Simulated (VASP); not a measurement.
# Al2Zn (P-3m1) in VASP: notebook, part 2 of 2

VASP 6.6.1. The steps go on from the part before.

### Step 3. Single point, PBEsol

Input file INCAR:

```
PREC = Accurate
ENCUT = 520
EDIFF = 1E-6
ISMEAR = 0
SIGMA = 0.15
LREAL = F
LASPH = T
NELM = 60
ALGO = Fast
ISIF = 2
LWAVE = F
LCHARG = F
GGA = PS
NBANDS = 16
```

Input file KPOINTS:

```
regular mesh
0
Gamma
  18 18 6
```

Input file POSCAR:

```
Al2Zn
1.0
    2.8597709237      0.0000000000      0.0000000000
   -1.4298854619      2.4766342689      0.0000000000
    0.0000000000      0.0000000000      6.6040689940
Al Zn
2 1
Direct
    0.3333333333      0.6666666667      0.3531919835
    0.6666666667      0.3333333333      0.6468080165
    0.0000000000      0.0000000000      0.0000000000
```

Potentials or basis: VASP PAW PBE potentials, release 64 (Al, Zn).

Started as:

```
$ cat potpaw_PBE.64/Al/POTCAR potpaw_PBE.64/Zn/POTCAR > POTCAR
$ mpirun -np 1 vasp_std > vasp.out
```

OUTCAR:

```text
PREC = Accurate
   ENCUT = 520
   EDIFF = 1E-6
   ISMEAR = 0
   LREAL = F
   LASPH = T
   NELM = 60
   ISIF = 2
   GGA = PS

 ion  position               nearest neighbor table
   1  0.333  0.667  0.353-   2 2.55   2 2.55   2 2.55   3 2.86   3 2.86   3 2.86
   2  0.667  0.333  0.647-   1 2.55   1 2.55   1 2.55   3 2.86   3 2.86   3 2.86
   3  0.000  0.000  0.000-   1 2.86   2 2.86   2 2.86   1 2.86   2 2.86   1 2.86

  LATTYP: Found a hexagonal cell.
 ALAT       =     2.8597709237
 C/A-ratio  =     2.3093000000

  Lattice vectors:

 A1 = (   2.8597709237,   0.0000000000,   0.0000000000)
 A2 = (  -1.4298854619,   2.4766342689,   0.0000000000)
 A3 = (   0.0000000000,   0.0000000000,   6.6040689940)

Analysis of symmetry for initial positions (statically):
=====================================================================
 Subroutine PRICEL returns:
 Original cell was already a primitive cell.

 Routine SETGRP: Setting up the symmetry group for a
 hexagonal supercell.

 Subroutine GETGRP returns: Found 12 space group operations
 (whereof 12 operations were pure point group operations)
 out of a pool of 24 trial point group operations.

The static configuration has the point symmetry D_3d.

Analysis of symmetry for dynamics (positions and initial velocities):
=====================================================================
 Subroutine PRICEL returns:
 Original cell was already a primitive cell.

 Routine SETGRP: Setting up the symmetry group for a
 hexagonal supercell.

 Subroutine GETGRP returns: Found 12 space group operations
 (whereof 12 operations were pure point group operations)
 out of a pool of 24 trial point group operations.

The dynamic configuration has the point symmetry D_3d.

 Subroutine INISYM returns: Found 12 space group operations
 (whereof 12 operations are pure point group operations),
 and found     1 'primitive' translations

----------------------------------------------------------------------------------------

                                     Primitive cell

  volume of cell :      46.7740

  direct lattice vectors                    reciprocal lattice vectors
     2.859770924  0.000000000  0.000000000     0.349678358  0.201886894  0.000000000
    -1.429885462  2.476634269  0.000000000     0.000000000  0.403773788  0.000000000
     0.000000000  0.000000000  6.604068994     0.000000000  0.000000000  0.151421798

  length of vectors
     2.859770924  2.859770924  6.604068994     0.403773788  0.403773788  0.151421798

  position of ions in fractional coordinates (direct lattice)
     0.333333333  0.666666667  0.353191983
     0.666666667  0.333333333  0.646808017
     0.000000000  0.000000000  0.000000000

  ion indices of the primitive-cell ions
   primitive index   ion index
                 1           1
                 2           2
                 3           3

----------------------------------------------------------------------------------------

 KPOINTS: regular mesh

Automatic generation of k-mesh.
 Grid dimensions read from file:
 generate k-points for:   18   18    6

 Generating k-lattice:

  Cartesian coordinates                     Fractional coordinates (reciprocal lattice)
     0.019426575  0.011215939  0.000000000     0.055555556  0.000000000  0.000000000
     0.000000000  0.022431877  0.000000000     0.000000000  0.055555556  0.000000000
     0.000000000  0.000000000  0.025236966     0.000000000  0.000000000  0.166666667

  Length of vectors
     0.022431877  0.022431877  0.025236966

  Shift w.r.t. Gamma in fractional coordinates (k-lattice)
     0.000000000  0.000000000  0.000000000

 Subroutine IBZKPT returns following result:
 ===========================================

 Found    202 irreducible k-points:

 Following reciprocal coordinates:
            Coordinates               Weight
  0.000000  0.000000  0.000000      1.000000
  0.055556  0.000000  0.000000      6.000000
  0.111111  0.000000  0.000000      6.000000
  0.166667  0.000000  0.000000      6.000000
  0.222222 -0.000000  0.000000      6.000000
  0.277778 -0.000000  0.000000      6.000000
[... 16 lines left out ...]
  0.333333  0.111111  0.000000     12.000000
  0.388889  0.111111  0.000000     12.000000
 [... further k-points ...]
   k-points           NKPTS =    202   k-points in BZ     NKDIM =    202   number of bands    NBANDS=     16
   number of dos      NEDOS =    301   number of ions     NIONS =      3
   total plane-waves  NPLWV =  28800
   dimension x,y,z NGX =    24 NGY =   24 NGZ =   50
   dimension x,y,z NGXF=    48 NGYF=   48 NGZF=  100
   ions per type =               2   1
   NGX,Y,Z   is equivalent  to a cutoff of  13.95, 13.95, 12.59 a.u.
   NGXF,Y,Z  is equivalent  to a cutoff of  27.90, 27.90, 25.17 a.u.
 SYSTEM =  unknown system
   PREC   = accura    normal or accurate (medium, high low for compatibility)
   ISTART =      0    job   : 0-new  1-cont  2-samecut
   ICHARG =      2    charge: 1-file 2-atom 10-const
   ISPIN  =      1    spin polarized calculation?
   LNONCOLLINEAR =      F non collinear calculations
   LSORBIT =      F    spin-orbit coupling
   LASPH  =      T    aspherical Exc in radial PAW
   ENCUT  =  520.0 eV  38.22 Ry    6.18 a.u.   5.32  5.32 12.28*2*pi/ulx,y,z
   NELM   =     60;   NELMIN=  2; NELMDL= -5     # of ELM steps
   EDIFF  = 0.1E-05   stopping-criterion for ELM
   LREAL  =      F    real-space projection
   EDIFFG = 0.1E-04   stopping-criterion for IOM
   NSW    =      0    number of steps for IOM
   IBRION =     -1    ionic relax: 0-MD 1-quasi-New 2-CG
   NFREE  =      0    steps in history (QN), initial steepest desc. (CG)
   ISIF   =      2    stress and relaxation
   ISYM   =      2    0-nonsym 1-usesym 2-fastsym
   POTIM  = 0.5000    time-step for ionic-motion
   TEBEG  =    0.0;   TEEND  =   0.0 temperature during run
   PSTRESS=    0.0 pullay stress
   NELECT =      18.0000    total number of electrons
   NUPDOWN=      -1.0000    fix difference up-down
   EMIN   =  10.00;   EMAX   =-10.00  energy-range for DOS
   EFERMI =   0.00;   METHOD = LEGACY
   ISMEAR =     0;   SIGMA  =   0.15  broadening in eV -4-tet -1-fermi 0-gaus
   EFERMI_NEDOS =   21; number of points for ismear=-14 and -15
   IALGO  =     68    algorithm
   IMIX   =      4    mixing-type and parameters
     AMIX     =   0.40;   BMIX     =  1.00
     AMIX_MAG =   1.60;   BMIX_MAG =  1.00
  volume/ion in A,a.u.               =      15.59       105.22
  Fermi-wavevector in a.u.,A,eV,Ry     =   1.190778  2.250244 19.292408  1.417952
  Thomas-Fermi vector in A             =   2.326855
   LORBIT       =      0    0 simple, 1 ext, 2 COOP (PROOUT), +10 PAW based schemes
   GGA     = PS    functional components
   LHFCALC =     F    Hartree Fock is set to
   AEXX    =    0.0000 exact exchange contribution
   IVDW    =     0    specifies the selected vdW correction
   LEPSILON=     F    determine dielectric tensor
   LRPA    =     F    only Hartree local field effects (RPA)
 non-spin polarized calculation
 RMM-DIIS sequential band-by-band and
 Gauss-broadening in eV      SIGMA  =   0.15
  energy-cutoff  :      520.00
  volume of cell :       46.77
 maximum number of plane-waves:      1285
 NGX is ok and might be reduce to    24
   NGX = 11   NGY = 11   NGZ = 25

 number of electron      18.0000011 magnetization

 Free energy of the ion-electron system (eV)
  ---------------------------------------------------
  ext. energy  EPLUGINS =         0.00000000
  ---------------------------------------------------
  free energy    TOTEN  =        -9.43211641 eV

  energy without entropy =       -9.42191828  energy(sigma->0) =       -9.42701734

 E-fermi :   6.6142     XC(G=0): -10.8193

 val. band max:        6.6062128372   @ k =   0.2778   0.0556   0.0000
 cond. band min:       6.6304606865   @ k =   0.2222   0.0556   0.3333
 fundamental gap:      0.0242478493
 Fermi energy:         6.6142059391

 k-point     1 :       0.0000    0.0000    0.0000
  band No.  band energies     occupation
      1      -4.7519      2.00000
      2      -1.6064      2.00000
      3      -0.8502      2.00000
      4      -0.8502      2.00000
      5      -0.8249      2.00000
      6      -0.5638      2.00000
[... 433 lines left out ...]
      3      -0.8592      2.00000
      4      -0.7018      2.00000
      5      -0.4597      2.00000
      6       0.4267      2.00000
[... 8 lines left out ...]
     15      13.5533      0.00000
     16      14.2582      0.00000

 [... further k-points ...]

------------------------ aborting loop because EDIFF is reached ----------------------------------------

  FORCE on cell =-STRESS in cart. coord.  units (eV):
  Direction    XX          YY          ZZ          XY          YZ          ZX
  --------------------------------------------------------------------------------------
  -------------------------------------------------------------------------------------
  Total        0.4040554      0.4040554      1.9312199     -0.0000000      0.0000000      0.0000000
  in kB       13.8403397     13.8403397     66.1511782     -0.0000000      0.0000000      0.0000000
  external PRESSURE =      31.2772858 kB  Pullay stress =       0.0000000 kB

 VOLUME and BASIS-vectors are now :
 -----------------------------------------------------------------------------
  energy-cutoff  :      520.00
  volume of cell :       46.77
      direct lattice vectors                 reciprocal lattice vectors
     2.859770924  0.000000000  0.000000000     0.349678358  0.201886894  0.000000000
    -1.429885462  2.476634269  0.000000000     0.000000000  0.403773788  0.000000000
     0.000000000  0.000000000  6.604068994     0.000000000  0.000000000  0.151421798

 POSITION                                       TOTAL-FORCE (eV/Angst)
 -----------------------------------------------------------------------------------
     -0.00000      1.65109      2.33250        -0.000000      0.000000     -1.977991
      1.42989      0.82554      4.27156         0.000000     -0.000000      1.977991
      0.00000      0.00000      0.00000        -0.000000      0.000000      0.000000
 -----------------------------------------------------------------------------------
    total drift:                               -0.000000      0.000000      0.000000

  FREE ENERGIE OF THE ION-ELECTRON SYSTEM (eV)
  ---------------------------------------------------
  free  energy   TOTEN  =        -9.4321164056 eV

  energy  without entropy=       -9.4219182843  energy(sigma->0) =       -9.42701734
```

Run time: 87 s. Hardware: 1 thread of AMD EPYC 9R45 (Zen 5), shared host; peak memory 0.25 GiB.

What came out:

```
Free energy            : -9.4321 eV
Pressure               : 3.1 GPa
Largest force          : 1.978 eV/Å
Band gap on the k mesh : zero (bands 9 and 10 overlap by 4.40 eV)
```

Forces on the atoms (eV/Å):
```
Al   0.000  0.000 -1.978
Al   0.000  0.000  1.978
Zn   0.000  0.000  0.000
```

Caveat: the stress differs along the axes, from 1 to 7 GPa; the PAW data sets were made with another functional, which shifts forces and pressure a little.

### Step 4. Single point, PBEsol

Input file INCAR:

```
SYSTEM = Al2Zn
PREC = Accurate ; ENCUT = 520
EDIFF = 1E-6 ; ISMEAR = 0
SIGMA = 0.15 ; LREAL = .False.
LASPH = .True. ; NELM = 60
ALGO = Fast ; ISIF = 2
LWAVE = .False. ; LCHARG = .False.
GGA = PS ; NBANDS = 16
```

Input file KPOINTS:

```
Automatic mesh
0
Gamma
  18 18 6
  0 0 0
```

Input file POSCAR:

```
Al2Zn
1.0
    2.6299932400      0.0000000000      0.0000000000
   -1.3149966200      2.2776409576      0.0000000000
    0.0000000000      0.0000000000      7.8084499296
Al Zn
2 1
Direct
    0.3333333333      0.6666666667      0.3049767391
    0.6666666667      0.3333333333      0.6950232609
    0.0000000000      0.0000000000      0.0000000000
```

Started as:

```
$ cat potpaw_PBE.64/Al/POTCAR potpaw_PBE.64/Zn/POTCAR > POTCAR
$ mpirun -np 1 vasp_std > vasp.out
```

Wall time 78 s (1 thread of AMD EPYC 9R45 (Zen 5), shared host); peak memory 0.24 GiB.

Results (log left out):

- Free energy: -9.3380 eV
- Pressure: 6.0 GPa
- Largest force: 0.468 eV/Å
- Band gap on the k mesh: zero (bands 9 and 10 overlap by 2.97 eV)

Forces in eV/Å, atoms in the order of the input:
```
Al   0.000  0.000  0.468
Al   0.000  0.000 -0.468
Zn   0.000  0.000  0.000
```

Stress tensor (GPa, compression positive):
```
10.45  0.00  0.00
 0.00 10.45  0.00
 0.00  0.00 -2.88
```

Levels at points of the mesh, in eV from the Fermi level:
```csv
k point,band 7,band 8,band 9,band 10,band 11,band 12
"(0.00, 0.00, 0.00)",-7.43,-7.43,-1.85,-0.56,9.54,10.51
"(0.50, 0.00, 0.00)",-3.94,-2.95,-1.52,-1.13,-0.08,4.63
"(0.00, 0.00, 0.50)",-7.43,-5.65,-5.01,3.90,4.09,14.50
"(0.50, 0.00, 0.50)",-3.56,-3.51,-2.64,0.83,1.47,1.83
```

Caveat: the stress differs along the axes, from -3 to 10 GPa; the PAW data sets were made with another functional, which shifts forces and pressure a little.

### Step 5. Single point, PBEsol

Input file INCAR:

```
  PREC = Accurate
  ENCUT = 520
  EDIFF = 1E-7
  ISMEAR = 0
  SIGMA = 0.15
  LREAL = F
  LASPH = T
  NELM = 80
  ALGO = Fast
  ISIF = 2
  LWAVE = F
  LCHARG = F
  GGA = PS
  NBANDS = 16
```

Input file KPOINTS:

```
Automatic mesh
0
Gamma
  18 18 6
```

Input file POSCAR:

```
Al2Zn
1.0
    2.7947723337      0.0000000000      0.0000000000
   -1.3973861669      2.4203438388      0.0000000000
    0.0000000000      0.0000000000      6.9148254767
Al Zn
2 1
Direct
    0.3333333333      0.6666666667      0.3652385637
    0.6666666667      0.3333333333      0.6347614363
    0.0000000000      0.0000000000      0.0000000000
```

Started as:

```
$ cat potpaw_PBE.64/Al/POTCAR potpaw_PBE.64/Zn/POTCAR > POTCAR
$ mpirun -np 1 vasp_std > vasp.out
```

Run time: 1.8 min. Hardware: 1 thread of AMD EPYC 9R45 (Zen 5), shared host; peak memory 0.26 GiB.

The run converged. Its results:

| Property | Result |
| --- | --- |
| Free energy | -9.0748 eV |
| Pressure | 6.4 GPa |
| Largest force | 3.124 eV/Å |
| Band gap on the k mesh | zero (bands 9 and 10 overlap by 3.44 eV) |

Forces in eV/Å, atoms in the order of the input:
```
Al   0.000  0.000 -3.124
Al   0.000  0.000  3.124
Zn   0.000  0.000  0.000
```

Stress tensor (GPa, compression positive):
```
4.82 0.00 0.00
0.00 4.82 0.00
0.00 0.00 9.52
```

Levels at points of the mesh, in eV from the Fermi level:
```
           k point  band 5  band 6  band 7  band 8  band 9  band 10  band 11  band 12  band 13  band 14
(0.00, 0.00, 0.00)   -7.34   -7.16   -6.99   -6.99    1.44     1.47    10.73    10.73    11.09    11.09
(0.50, 0.00, 0.00)   -6.76   -5.46   -5.27   -1.89   -1.31    -0.98    -0.30     5.67     6.27     6.36
(0.00, 0.00, 0.50)   -7.34   -6.99   -6.99   -3.94   -3.54     7.44     8.28    10.74    10.74    11.19
(0.50, 0.00, 0.50)   -6.76   -5.35   -5.21   -2.87   -2.42     1.85     2.27     2.75     2.87     5.77
```

Caveat: the cell stands under pressure; the PAW data sets were made with another functional, which shifts forces and pressure a little.

### Step 6. Single point, PBEsol

Input file INCAR:

```
SYSTEM = Al2Zn
PREC = Accurate ; ENCUT = 520
EDIFF = 1E-6 ; ISMEAR = 0
SIGMA = 0.15 ; LREAL = .FALSE.
LASPH = .TRUE. ; NELM = 80
ALGO = Fast ; ISIF = 2
LWAVE = .FALSE. ; LCHARG = .FALSE.
GGA = PS ; NBANDS = 16
```

Input file KPOINTS:

```
Automatic mesh
0
G
  18 18 6
  0 0 0
```

Input file POSCAR:

```
Al2Zn
1.0
    2.9313174243      0.0000000000      0.0000000000
   -1.4656587122      2.5385953560      0.0000000000
    0.0000000000      0.0000000000      6.2856239529
Al Zn
2 1
Direct
    0.3333333333      0.6666666667      0.3049767391
    0.6666666667      0.3333333333      0.6950232609
    0.0000000000      0.0000000000      0.0000000000
```

Potentials or basis: VASP PAW PBE potentials, release 64 (Al, Zn).

Started as:

```
$ cat potpaw_PBE.64/Al/POTCAR potpaw_PBE.64/Zn/POTCAR > POTCAR
$ mpirun -np 1 vasp_std > vasp.out
```

Run time: 71 s. Hardware: 1 thread of AMD EPYC 9R45 (Zen 5), shared host; peak memory 0.25 GiB.

Results (log left out):

| Item | Value |
| --- | --- |
| Free energy | -9.4553 eV |
| Pressure | 3.7 GPa |
| Largest force | 1.363 eV/Å |
| Band gap on the k mesh | zero (bands 9 and 10 overlap by 5.67 eV) |

Forces in eV/Å, atoms in the order of the input:
```
Al   0.000  0.000  1.363
Al   0.000  0.000 -1.363
Zn   0.000  0.000  0.000
```

Stress tensor (GPa, compression positive):
```
2.17 0.00 0.00
0.00 2.17 0.00
0.00 0.00 6.78
```

Levels at points of the mesh, in eV from the Fermi level:
```csv
k point,band 7,band 8,band 9,band 10,band 11,band 12
"(0.00, 0.00, 0.00)",-7.83,-6.73,2.95,4.49,9.74,9.74
"(0.50, 0.00, 0.00)",-4.98,-2.76,-1.69,-1.18,-0.58,4.74
"(0.00, 0.00, 0.50)",-7.83,-3.33,-1.89,10.02,10.35,10.35
"(0.50, 0.00, 0.50)",-4.49,-4.27,-3.88,2.08,2.94,3.16
```

Caveat: the cell stands under pressure; the PAW data sets were made with another functional, which shifts forces and pressure a little.

### Step 7. The runs side by side

| cell | further INCAR settings | gap on the mesh (eV) | pressure (GPa) | largest force (eV/Å) |
| --- | --- | --- | --- | --- |
| a = 3.011, b = 3.011, c = 5.959 Å, angles 90.0, 90.0, 120.0°, 3 atoms, atomic positions A | ALGO = Fast; EDIFF = 1e-07; NBANDS = 16 | none | 6.5 | 2.74 |
| a = 2.860, b = 2.860, c = 6.604 Å, angles 90.0, 90.0, 120.0°, 3 atoms, atomic positions A | ALGO = Fast; EDIFF = 1e-06; NBANDS = 16 | none | 3.1 | 1.98 |
| a = 2.630, b = 2.630, c = 7.808 Å, angles 90.0, 90.0, 120.0°, 3 atoms, atomic positions B | ALGO = Fast; EDIFF = 1e-06; NBANDS = 16 | none | 6.0 | 0.47 |
| a = 2.795, b = 2.795, c = 6.915 Å, angles 90.0, 90.0, 120.0°, 3 atoms, atomic positions C | ALGO = Fast; EDIFF = 1e-07; NBANDS = 16 | none | 6.4 | 3.12 |
| a = 2.931, b = 2.931, c = 6.286 Å, angles 90.0, 90.0, 120.0°, 3 atoms, atomic positions B | ALGO = Fast; EDIFF = 1e-06; NBANDS = 16 | none | 3.7 | 1.36 |

Alike in all rows: task single point; level PBEsol; potentials or basis VASP PAW PBE potentials, release 64 (Al, Zn); no spin polarisation; k mesh 18 × 18 × 6; cutoff (eV) 520; smearing gaussian 0.15 eV.

Caveats: the PAW data sets were made with another functional, which shifts forces and pressure a little; the cell stands under pressure (at least some runs); the stress differs along the axes, from 3 to 14 GPa (at least some runs); the stress differs along the axes, from 1 to 7 GPa (at least some runs); the stress differs along the axes, from -3 to 10 GPa (at least some runs).

Total energies depend on the potentials used, so only differences within one code and one set of settings carry meaning.

The gap in the log of VASP goes by the Fermi energy; the results here count the filled bands.